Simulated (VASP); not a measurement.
# CsMgF3 (P4/mmm) in VASP: further runs

CsMgF3 is run at these levels: PBEsol; tasks: single point.

Everything below comes from runs of VASP 6.6.1. Logs are shortened: lines on timing, memory, paths and dates and some standing lists are left out, and cuts for length are marked.

**1. The cell of the first run**

Symmetry: P4/mmm, No. 123, tetragonal system. The conventional cell has a = 4.372 Å, b = 4.372 Å, c = 4.022 Å, α = 90.00°, β = 90.00°, γ = 90.00°. Cs (site symmetry 4/mmm) has 12 F at 2.97 to 3.09 Å and 8 Mg at 3.69 Å and 2 Cs at 4.02 Å within 4.1 Å. Within 2.7 Å of Mg (site symmetry 4/mmm) lie 6 F at 2.01 to 2.19 Å. Within 3.1 Å of F (site symmetry mmm) lie 2 Mg at 2.19 Å and 4 Cs at 2.97 Å and 8 F at 2.97 to 3.09 Å. F (site symmetry 4/mmm) has 2 Mg at 2.01 Å within 2.7 Å.

**2. Single point, PBEsol**

The input, INCAR:

```
ALGO     = Normal         # electronic algorithm
EDIFF    = 1E-6           # SCF threshold, eV
ENCUT    = 520            # plane-wave cutoff, eV
GGA      = PS             # functional
ISIF     = 2              # what is computed and relaxed
ISMEAR   = 0              # smearing method
LASPH    = T              # aspherical terms in the spheres
LCHARG   = F              # write CHGCAR
LREAL    = F              # projectors in reciprocal space
LWAVE    = F              # write WAVECAR
NBANDS   = 24             # bands
NELM     = 80             # most SCF steps
PREC     = Accurate       # precision mode
SIGMA    = 0.05           # smearing width, eV
```

The input, KPOINTS:

```
k-points
0
Gamma
  6 6 6
```

The input, POSCAR:

```
CsMgF3
1.0
    4.3721528413      0.0000000000      0.0000000000
    0.0000000000      4.3721528413      0.0000000000
    0.0000000000      0.0000000000      4.0223806140
Cs Mg F
1 1 3
Direct
    0.0000000000      0.0000000000      0.0000000000
    0.5000000000      0.5000000000      0.5000000000
    0.0000000000      0.5000000000      0.5000000000
    0.5000000000      0.0000000000      0.5000000000
    0.5000000000      0.5000000000      0.0000000000
```

Potentials or basis: VASP PAW PBE potentials, release 64 (Cs_sv, Mg, F).

Started as:

```
> cat potpaw_PBE.64/Cs_sv/POTCAR potpaw_PBE.64/Mg/POTCAR potpaw_PBE.64/F/POTCAR > POTCAR
> mpirun -np 1 vasp_std > vasp.out
```

OUTCAR:

```text
EDIFF = 1E-6
   ENCUT = 520
   GGA = PS
   ISIF = 2
   ISMEAR = 0
   LASPH = T
   LREAL = F
   NELM = 80
   PREC = Accurate

 ion  position               nearest neighbor table
   1  0.000  0.000  0.000-
   2  0.500  0.500  0.500-   5 2.01   5 2.01   3 2.19   4 2.19   4 2.19   3 2.19
   3  0.000  0.500  0.500-   2 2.19   2 2.19
   4  0.500  0.000  0.500-   2 2.19   2 2.19
   5  0.500  0.500  0.000-   2 2.01   2 2.01

  LATTYP: Found a simple tetragonal cell.
 ALAT       =     4.3721528413
 C/A-ratio  =     0.9200000000

  Lattice vectors:

 A1 = (   4.3721528413,   0.0000000000,   0.0000000000)
 A2 = (   0.0000000000,   4.3721528413,   0.0000000000)
 A3 = (   0.0000000000,   0.0000000000,   4.0223806140)

Analysis of symmetry for initial positions (statically):
=====================================================================
 Subroutine PRICEL returns:
 Original cell was already a primitive cell.

 Routine SETGRP: Setting up the symmetry group for a
 simple tetragonal supercell.

 Subroutine GETGRP returns: Found 16 space group operations
 (whereof 16 operations were pure point group operations)
 out of a pool of 16 trial point group operations.

The static configuration has the point symmetry D_4h.

Analysis of symmetry for dynamics (positions and initial velocities):
=====================================================================
 Subroutine PRICEL returns:
 Original cell was already a primitive cell.

 Routine SETGRP: Setting up the symmetry group for a
 simple tetragonal supercell.

 Subroutine GETGRP returns: Found 16 space group operations
 (whereof 16 operations were pure point group operations)
 out of a pool of 16 trial point group operations.

The dynamic configuration has the point symmetry D_4h.

 Subroutine INISYM returns: Found 16 space group operations
 (whereof 16 operations are pure point group operations),
 and found     1 'primitive' translations

----------------------------------------------------------------------------------------

                                     Primitive cell

  volume of cell :      76.8907

  direct lattice vectors                    reciprocal lattice vectors
     4.372152841  0.000000000  0.000000000     0.228720275  0.000000000  0.000000000
[... 86 lines left out ...]
   ISPIN  =      1    spin polarized calculation?
   LNONCOLLINEAR =      F non collinear calculations
   LSORBIT =      F    spin-orbit coupling
   LASPH  =      T    aspherical Exc in radial PAW
   ENCUT  =  520.0 eV  38.22 Ry    6.18 a.u.   8.13  8.13  7.48*2*pi/ulx,y,z
   NELM   =     80;   NELMIN=  2; NELMDL= -5     # of ELM steps
   EDIFF  = 0.1E-05   stopping-criterion for ELM
   LREAL  =      F    real-space projection
   EDIFFG = 0.1E-04   stopping-criterion for IOM
   NSW    =      0    number of steps for IOM
   IBRION =     -1    ionic relax: 0-MD 1-quasi-New 2-CG
   NFREE  =      0    steps in history (QN), initial steepest desc. (CG)
   ISIF   =      2    stress and relaxation
   ISYM   =      2    0-nonsym 1-usesym 2-fastsym
   POTIM  = 0.5000    time-step for ionic-motion
   TEBEG  =    0.0;   TEEND  =   0.0 temperature during run
   PSTRESS=    0.0 pullay stress
   NELECT =      32.0000    total number of electrons
   NUPDOWN=      -1.0000    fix difference up-down
   EMIN   =  10.00;   EMAX   =-10.00  energy-range for DOS
   EFERMI =   0.00;   METHOD = LEGACY
   ISMEAR =     0;   SIGMA  =   0.05  broadening in eV -4-tet -1-fermi 0-gaus
   EFERMI_NEDOS =   21; number of points for ismear=-14 and -15
   IALGO  =     38    algorithm
   IMIX   =      4    mixing-type and parameters
     AMIX     =   0.40;   BMIX     =  1.00
     AMIX_MAG =   1.60;   BMIX_MAG =  1.00
  volume/ion in A,a.u.               =      15.38       103.78
  Fermi-wavevector in a.u.,A,eV,Ry     =   1.222269  2.309754 20.326316  1.493942
  Thomas-Fermi vector in A             =   2.357422
   LORBIT       =      0    0 simple, 1 ext, 2 COOP (PROOUT), +10 PAW based schemes
   GGA     = PS    functional components
   LHFCALC =     F    Hartree Fock is set to
   AEXX    =    0.0000 exact exchange contribution
   IVDW    =     0    specifies the selected vdW correction
   LEPSILON=     F    determine dielectric tensor
   LRPA    =     F    only Hartree local field effects (RPA)
 non-spin polarized calculation
 Gauss-broadening in eV      SIGMA  =   0.05
  energy-cutoff  :      520.00
  volume of cell :       76.89
 maximum number of plane-waves:      2094
 NGX is ok and might be reduce to    36
   NGX = 17   NGY = 17   NGZ = 15

 number of electron      31.9999943 magnetization

 Free energy of the ion-electron system (eV)
  ---------------------------------------------------
  ext. energy  EPLUGINS =         0.00000000
  ---------------------------------------------------
  free energy    TOTEN  =       -24.51644094 eV

  energy without entropy =      -24.51644094  energy(sigma->0) =      -24.51644094

 E-fermi :  -0.8533     XC(G=0):  -9.8913

 val. band max:       -1.1484850731   @ k =   0.0000   0.0000   0.0000
 cond. band min:       5.2569523277   @ k =   0.0000   0.0000   0.0000
 fundamental gap:      6.4054374008
 Fermi energy:        -0.8533424131

 k-point     1 :       0.0000    0.0000    0.0000
  band No.  band energies     occupation
      1     -21.2226      2.00000
      2     -20.5603      2.00000
      3     -20.3598      2.00000
      4     -17.9000      2.00000
      5      -5.5354      2.00000
      6      -5.5354      2.00000
[... 637 lines left out ...]
     23      12.2471      0.00000
     24      12.5627      0.00000

 [... further k-points ...]
[... 5 lines left out ...]
  --------------------------------------------------------------------------------------
  -------------------------------------------------------------------------------------
  Total       -2.0993628     -2.0993628     -0.0980803      0.0000000      0.0000000      0.0000000
  in kB      -43.7445803    -43.7445803     -2.0437075      0.0000000      0.0000000      0.0000000
  external PRESSURE =     -29.8442894 kB  Pullay stress =       0.0000000 kB

 VOLUME and BASIS-vectors are now :
 -----------------------------------------------------------------------------
  energy-cutoff  :      520.00
  volume of cell :       76.89
      direct lattice vectors                 reciprocal lattice vectors
     4.372152841  0.000000000  0.000000000     0.228720275  0.000000000  0.000000000
     0.000000000  4.372152841  0.000000000     0.000000000  0.228720275  0.000000000
     0.000000000  0.000000000  4.022380614     0.000000000  0.000000000  0.248608995

 POSITION                                       TOTAL-FORCE (eV/Angst)
 -----------------------------------------------------------------------------------
      0.00000      0.00000      0.00000         0.000000      0.000000      0.000000
      2.18608      2.18608      2.01119         0.000000      0.000000      0.000000
      0.00000      2.18608      2.01119         0.000000      0.000000      0.000000
      2.18608      0.00000      2.01119         0.000000      0.000000      0.000000
      2.18608      2.18608      0.00000         0.000000      0.000000      0.000000
 -----------------------------------------------------------------------------------
    total drift:                                0.000000      0.000000      0.000000

  FREE ENERGIE OF THE ION-ELECTRON SYSTEM (eV)
  ---------------------------------------------------
  free  energy   TOTEN  =       -24.5164409374 eV

  energy  without entropy=      -24.5164409374  energy(sigma->0) =      -24.51644094
```

stdout:

```text
POSCAR found type information on POSCAR CsMgF
 POSCAR found :  3 types and       5 ions
 scaLAPACK will be used
 -----------------------------------------------------------------------------
|                                                                             |
|                                                                             |
|     You enforced a specific xc type in the INCAR file but a different       |
|     I HOPE YOU KNOW WHAT YOU ARE DOING!                                     |
|                                                                             |
 -----------------------------------------------------------------------------

 LDA part: xc-table for (Slater+PW92), standard interpolation
 POSCAR, INCAR and KPOINTS ok, starting setup
 FFT: planning ... GRIDC
 FFT: planning ... GRID_SOFT
 FFT: planning ... GRID
 WAVECAR not read
 entering main loop
```

It took 25 s on 1 thread of Intel Xeon 8481C, shared host; peak memory 0.23 GiB.

Results:

```
Free energy            : -24.5164 eV
Pressure               : -3.0 GPa
Band gap on the k mesh : 6.41 eV
```

Caveat: the PAW data sets were made with another functional, which shifts forces and pressure a little; spin-orbit coupling is left out, which moves the levels of the heavy elements. A k mesh can miss the band edges.

**3. Single point, PBEsol**

The input, INCAR:

```
SYSTEM = CsMgF3
PREC = Accurate
ENCUT = 520
EDIFF = 1E-6
ISMEAR = 0
SIGMA = 0.05
LREAL = .FALSE.
LASPH = .TRUE.
NELM = 80
ALGO = Normal
ISIF = 2
LWAVE = .FALSE.
LCHARG = .TRUE.
GGA = PS
LELF = .TRUE.
LVHAR = .TRUE.
NBANDS = 24
```

The input, KPOINTS:

```
Automatic mesh
0
G
  6 6 6
  0 0 0
```

POSCAR: that of step 2 with these lines changed.

```diff
@@ -2,5 +2,5 @@
 1.0
-    4.3721528413      0.0000000000      0.0000000000
-    0.0000000000      4.3721528413      0.0000000000
-    0.0000000000      0.0000000000      4.0223806140
+    4.4890209901      0.0000000000      0.0000000000
+    0.0000000000      4.4890209901      0.0000000000
+    0.0000000000      0.0000000000      3.8156678416
 Cs Mg F
```

Potentials or basis: VASP PAW PBE potentials, release 64 (Cs_sv, Mg, F).

Started as:

```
> cat potpaw_PBE.64/Cs_sv/POTCAR potpaw_PBE.64/Mg/POTCAR potpaw_PBE.64/F/POTCAR > POTCAR
> mpirun -np 1 vasp_std > vasp.out
```

Wall time 1.8 min (1 thread of Intel Xeon 8481C, shared host); peak memory 0.23 GiB.

The run converged. Its results:

| Item | Value |
| --- | --- |
| Free energy | -24.3425 eV |
| Pressure | -1.5 GPa |
| Band gap on the k mesh | 6.23 eV (least direct gap 6.30 eV) |

Stress tensor (GPa, compression positive):
```
-4.82  0.00  0.00
 0.00 -4.82  0.00
 0.00  0.00  5.17
```

Levels at points of the mesh, in eV from the valence-band top:
```tsv
k point	band 12	band 13	band 14	band 15	band 16	band 17	band 18	band 19	band 20	band 21
(0.00, 0.00, 0.00)	-0.97	-0.62	-0.13	-0.13	-0.07	6.23	7.87	8.69	10.01	11.74
(0.50, 0.00, 0.00)	-0.99	-0.90	-0.71	-0.39	-0.22	8.71	8.84	9.06	10.45	12.38
(0.50, 0.50, 0.00)	-1.32	-1.10	-0.87	-0.87	-0.48	8.50	9.46	11.54	11.54	12.53
(0.00, 0.00, 0.50)	-1.47	-1.09	-1.05	-0.81	-0.81	9.20	9.46	10.29	10.95	10.95
(0.50, 0.00, 0.50)	-1.36	-1.18	-0.48	-0.19	-0.08	8.59	10.71	10.97	10.98	11.62
(0.50, 0.50, 0.50)	-1.08	-0.42	-0.03	-0.03	0.00	8.28	8.28	8.55	11.79	13.05
```

Caveat: the stress differs along the axes, from -5 to 5 GPa; the PAW data sets were made with another functional, which shifts forces and pressure a little; spin-orbit coupling is left out, which moves the levels of the heavy elements. A k mesh can miss the band edges.
